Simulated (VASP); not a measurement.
# Cs2HfF6 (P-3m1) in VASP: further runs

Runs on Cs2HfF6. Level: r2SCAN. Tasks: single point.

Program: VASP 6.6.1. These are calculated values, not measurements. Logs are shortened: lines on timing, memory, paths and dates and some standing lists are left out, and cuts for length are marked.

### 1 The cell of the first run

The structure is trigonal, space group P-3m1 (No. 164). Conventional cell: a = 6.342 Å, b = 6.342 Å, c = 4.948 Å, α = 90.00°, β = 90.00°, γ = 120.00°. Within 4.2 Å of Cs (site symmetry 3m) lie 12 F at 3.08 to 3.27 Å and 3 Hf at 3.95 Å and 3 Cs at 4.15 Å. Hf (site symmetry -3m) has 6 F at 2.01 Å within 2.7 Å. Within 2.9 Å of F (site symmetry m) lie 1 Hf at 2.01 Å and 4 F at 2.77 to 2.90 Å.

### 2 Single point, r2SCAN

POSCAR reads:

```
Cs2HfF6
1.0
    6.3415066409      0.0000000000      0.0000000000
   -3.1707533204      5.4919058493      0.0000000000
    0.0000000000      0.0000000000      4.9480348800
Cs Hf F
2 1 6
Direct
    0.3333333333      0.6666666667      0.6977861093
    0.6666666667      0.3333333333      0.3022138907
    0.0000000000      0.0000000000      0.0000000000
    0.1523294414      0.8476705586      0.2233460773
    0.1523294414      0.3046588829      0.2233460773
    0.6953411171      0.8476705586      0.2233460773
    0.8476705586      0.1523294414      0.7766539227
    0.3046588829      0.1523294414      0.7766539227
    0.8476705586      0.6953411171      0.7766539227
```

INCAR.step1 reads:

```
PREC = Accurate ; ENCUT = 520
ISMEAR = -1 ; SIGMA = 0.02
LREAL = False ; LASPH = True
NELM = 100 ; NBANDS = 45
GGA = PE ; ALGO = Normal
EDIFF = 1E-4 ; LWAVE = True
LCHARG = False
```

INCAR.step2 reads:

```
PREC = Accurate ; ENCUT = 520
EDIFF = 1E-6 ; ISMEAR = -1
SIGMA = 0.02 ; LREAL = False
LASPH = True ; NELM = 100
ALGO = Normal ; ISIF = 2
LWAVE = False ; LCHARG = False
METAGGA = R2SCAN ; LMIXTAU = True
NBANDS = 45 ; ISTART = 1
```

KPOINTS reads:

```
Automatic mesh
0
Gamma
  6 6 6
```

Potentials or basis: VASP PAW PBE potentials, release 64 (Cs_sv, Hf_pv, F).

The run is started by

```console
cat potpaw_PBE.64/Cs_sv/POTCAR potpaw_PBE.64/Hf_pv/POTCAR potpaw_PBE.64/F/POTCAR > POTCAR
cp INCAR.step1 INCAR
mpirun -np 1 vasp_std > vasp.out
cp INCAR.step2 INCAR
mpirun -np 1 vasp_std > vasp.out
```

OUTCAR:

```text
PREC = Accurate
   ENCUT = 520
   EDIFF = 1E-6
   ISMEAR = -1
   LREAL = False
   LASPH = True
   NELM = 100
   ISIF = 2
   METAGGA = R2SCAN
   ISTART = 1

 ion  position               nearest neighbor table
   1  0.333  0.667  0.698-
   2  0.667  0.333  0.302-
   3  0.000  0.000  0.000-   4 2.01   7 2.01   5 2.01   9 2.01   8 2.01   6 2.01
   4  0.152  0.848  0.223-   3 2.01
   5  0.152  0.305  0.223-   3 2.01
   6  0.695  0.848  0.223-   3 2.01
   7  0.848  0.152  0.777-   3 2.01
   8  0.305  0.152  0.777-   3 2.01
   9  0.848  0.695  0.777-   3 2.01

  LATTYP: Found a hexagonal cell.
 ALAT       =     6.3415066409
 C/A-ratio  =     0.7802617202

  Lattice vectors:

 A1 = (   6.3415066409,   0.0000000000,   0.0000000000)
 A2 = (  -3.1707533204,   5.4919058493,   0.0000000000)
 A3 = (   0.0000000000,   0.0000000000,   4.9480348800)

Analysis of symmetry for initial positions (statically):
=====================================================================
 Subroutine PRICEL returns:
 Original cell was already a primitive cell.

 Routine SETGRP: Setting up the symmetry group for a
 hexagonal supercell.

 Subroutine GETGRP returns: Found 12 space group operations
 (whereof 12 operations were pure point group operations)
 out of a pool of 24 trial point group operations.

The static configuration has the point symmetry D_3d.

Analysis of symmetry for dynamics (positions and initial velocities):
=====================================================================
 Subroutine PRICEL returns:
 Original cell was already a primitive cell.

 Routine SETGRP: Setting up the symmetry group for a
 hexagonal supercell.

 Subroutine GETGRP returns: Found 12 space group operations
 (whereof 12 operations were pure point group operations)
 out of a pool of 24 trial point group operations.

The dynamic configuration has the point symmetry D_3d.

 Subroutine INISYM returns: Found 12 space group operations
 (whereof 12 operations are pure point group operations),
 and found     1 'primitive' translations

----------------------------------------------------------------------------------------

[... 102 lines left out ...]
   LSORBIT =      F    spin-orbit coupling
   LASPH  =      T    aspherical Exc in radial PAW
   ENCUT  =  520.0 eV  38.22 Ry    6.18 a.u.  11.79 11.79  9.20*2*pi/ulx,y,z
   NELM   =    100;   NELMIN=  2; NELMDL=  0     # of ELM steps
   EDIFF  = 0.1E-05   stopping-criterion for ELM
   LREAL  =      F    real-space projection
   EDIFFG = 0.1E-04   stopping-criterion for IOM
   NSW    =      0    number of steps for IOM
   IBRION =     -1    ionic relax: 0-MD 1-quasi-New 2-CG
   NFREE  =      0    steps in history (QN), initial steepest desc. (CG)
   ISIF   =      2    stress and relaxation
   ISYM   =      2    0-nonsym 1-usesym 2-fastsym
   POTIM  = 0.5000    time-step for ionic-motion
   TEBEG  =    0.0;   TEEND  =   0.0 temperature during run
   PSTRESS=    0.0 pullay stress
   NELECT =      70.0000    total number of electrons
   NUPDOWN=      -1.0000    fix difference up-down
   EMIN   =  10.00;   EMAX   =-10.00  energy-range for DOS
   EFERMI =   0.00;   METHOD = LEGACY
   ISMEAR =    -1;   SIGMA  =   0.02  broadening in eV -4-tet -1-fermi 0-gaus
   EFERMI_NEDOS =   21; number of points for ismear=-14 and -15
   IALGO  =     38    algorithm
   IMIX   =      4    mixing-type and parameters
     AMIX     =   0.40;   BMIX     =  1.00
     AMIX_MAG =   1.60;   BMIX_MAG =  1.00
  volume/ion in A,a.u.               =      19.15       129.21
  Fermi-wavevector in a.u.,A,eV,Ry     =   1.212434  2.291168 20.000510  1.469996
  Thomas-Fermi vector in A             =   2.347918
   LORBIT       =      0    0 simple, 1 ext, 2 COOP (PROOUT), +10 PAW based schemes
   METAGGA = R2SCAN    functional components
   LHFCALC =     F    Hartree Fock is set to
   AEXX    =    0.0000 exact exchange contribution
   IVDW    =     0    specifies the selected vdW correction
   LEPSILON=     F    determine dielectric tensor
   LRPA    =     F    only Hartree local field effects (RPA)
 non-spin polarized calculation
  energy-cutoff  :      520.00
  volume of cell :      172.33
 maximum number of plane-waves:      4681
 NGX is ok and might be reduce to    48
   NGX = 23   NGY = 23   NGZ = 19

 number of electron      69.9999990 magnetization

 Free energy of the ion-electron system (eV)
  ---------------------------------------------------
  ext. energy  EPLUGINS =         0.00000000
  ---------------------------------------------------
  free energy    TOTEN  =      -147.50555112 eV

  energy without entropy =     -147.50555112  energy(sigma->0) =     -147.50555112

 E-fermi :  -2.5775     XC(G=0):  -9.3915

 val. band max:       -3.1222893309   @ k =   0.1667   0.0000   0.0000
 cond. band min:       5.1588725562   @ k =   0.0000   0.0000   0.0000
 fundamental gap:      8.2811618872
 Fermi energy:        -2.5774852981

 k-point     1 :       0.0000    0.0000    0.0000
  band No.  band energies     occupation
      1     -31.6341      2.00000
      2     -31.6341      2.00000
      3     -31.6036      2.00000
      4     -24.0072      2.00000
      5     -23.7487      2.00000
      6     -23.7487      2.00000
[... 1141 lines left out ...]
     44       8.2909      0.00000
     45       8.8855      0.00000

 [... further k-points ...]
[... 5 lines left out ...]
  --------------------------------------------------------------------------------------
  -------------------------------------------------------------------------------------
  Total       -0.5370055     -0.5370055     -0.4965096     -0.0000000      0.0000000      0.0000000
  in kB       -4.9927635     -4.9927635     -4.6162569     -0.0000000      0.0000000      0.0000000
  external PRESSURE =      -4.8672613 kB  Pullay stress =       0.0000000 kB

 VOLUME and BASIS-vectors are now :
 -----------------------------------------------------------------------------
  energy-cutoff  :      520.00
  volume of cell :      172.33
      direct lattice vectors                 reciprocal lattice vectors
     6.341506641  0.000000000  0.000000000     0.157691233  0.091043076  0.000000000
    -3.170753320  5.491905849  0.000000000     0.000000000  0.182086151  0.000000000
     0.000000000  0.000000000  4.948034880     0.000000000  0.000000000  0.202100435

 POSITION                                       TOTAL-FORCE (eV/Angst)
 -----------------------------------------------------------------------------------
     -0.00000      3.66127      3.45267        -0.000000     -0.000000      0.002060
      3.17075      1.83064      1.49536        -0.000000      0.000000     -0.002060
      0.00000      0.00000      0.00000        -0.000000      0.000000      0.000000
     -1.72176      4.65533      1.10512        -0.167326      0.096606     -0.119229
     -0.00000      1.67316      1.10512        -0.000000     -0.193212     -0.119229
      1.72176      4.65533      1.10512         0.167326      0.096606     -0.119229
      4.89251      0.83658      3.84291         0.167326     -0.096606      0.119229
      1.44900      0.83658      3.84291        -0.167326     -0.096606      0.119229
      3.17075      3.81875      3.84291         0.000000      0.193212      0.119229
 -----------------------------------------------------------------------------------
    total drift:                                0.000000     -0.000000     -0.000000

  FREE ENERGIE OF THE ION-ELECTRON SYSTEM (eV)
  ---------------------------------------------------
  free  energy   TOTEN  =      -147.5055511240 eV

  energy  without entropy=     -147.5055511240  energy(sigma->0) =     -147.50555112
```

OUTCAR.step1:

```text
PREC = Accurate
   ENCUT = 520
   ISMEAR = -1
   LREAL = False
   LASPH = True
   NELM = 100
[... 1400 lines left out ...]
      4.89251      0.83658      3.84291        -0.053641      0.030970     -0.045864
      1.44900      0.83658      3.84291         0.053641      0.030970     -0.045864
      3.17075      3.81875      3.84291        -0.000000     -0.061940     -0.045864
 -----------------------------------------------------------------------------------
    total drift:                                0.000000     -0.000000     -0.000000

  FREE ENERGIE OF THE ION-ELECTRON SYSTEM (eV)
  ---------------------------------------------------
  free  energy   TOTEN  =       -53.7292803991 eV

  energy  without entropy=      -53.7292803990  energy(sigma->0) =      -53.72928040
```

OSZICAR.step1:

```text
N       E                     dE             d eps       ncg     rms          rms(c)
DAV:   1     0.520425961671E+03    0.52043E+03   -0.37354E+04  3076   0.144E+03
DAV:   2    -0.266200093261E+02   -0.54705E+03   -0.53437E+03  3890   0.343E+02
DAV:   3    -0.600450851400E+02   -0.33425E+02   -0.33344E+02  3409   0.861E+01
DAV:   4    -0.603992211981E+02   -0.35414E+00   -0.35369E+00  3846   0.100E+01
DAV:   5    -0.604031774042E+02   -0.39562E-02   -0.39555E-02  3622   0.102E+00    0.602E+01
DAV:   6    -0.536997599007E+02    0.67034E+01   -0.27376E+01  3263   0.344E+01    0.484E+01
DAV:   7    -0.537382030287E+02   -0.38443E-01   -0.30810E+00  3692   0.796E+00    0.261E+01
DAV:   8    -0.537481589667E+02   -0.99559E-02   -0.25277E-01  3432   0.326E+00    0.457E+00
DAV:   9    -0.537301204046E+02    0.18039E-01   -0.10503E-01  3346   0.172E+00    0.177E+00
DAV:  10    -0.537290710043E+02    0.10494E-02   -0.97827E-03  3693   0.599E-01    0.657E-02
DAV:  11    -0.537291829384E+02   -0.11193E-03   -0.84483E-04  3700   0.152E-01    0.458E-02
DAV:  12    -0.537292803991E+02   -0.97461E-04   -0.80474E-05  2523   0.511E-02
   1 F= -.53729280E+02 E0= -.53729280E+02  d E =-.991844E-11
```

Wall time 7.8 min (1 thread of Intel Xeon 6975P-C (Granite Rapids), shared host); peak memory 0.46 GiB.

What came out:

```
Free energy            : -147.5056 eV
Pressure               : -0.5 GPa
Largest force          : 0.227 eV/Å
Band gap on the k mesh : 8.28 eV (least direct gap 8.29 eV)
```

Forces on the atoms (eV/Å):
```
Cs   0.000  0.000  0.002
Cs   0.000  0.000 -0.002
Hf   0.000  0.000  0.000
F   -0.167  0.097 -0.119
F    0.000 -0.193 -0.119
F    0.167  0.097 -0.119
F    0.167 -0.097  0.119
F   -0.167 -0.097  0.119
F    0.000  0.193  0.119
```

Caveat: the PAW data sets were made with another functional, which shifts forces and pressure a little; spin-orbit coupling is left out, which moves the levels of the heavy elements.

(Continued in part 2 of 2.)
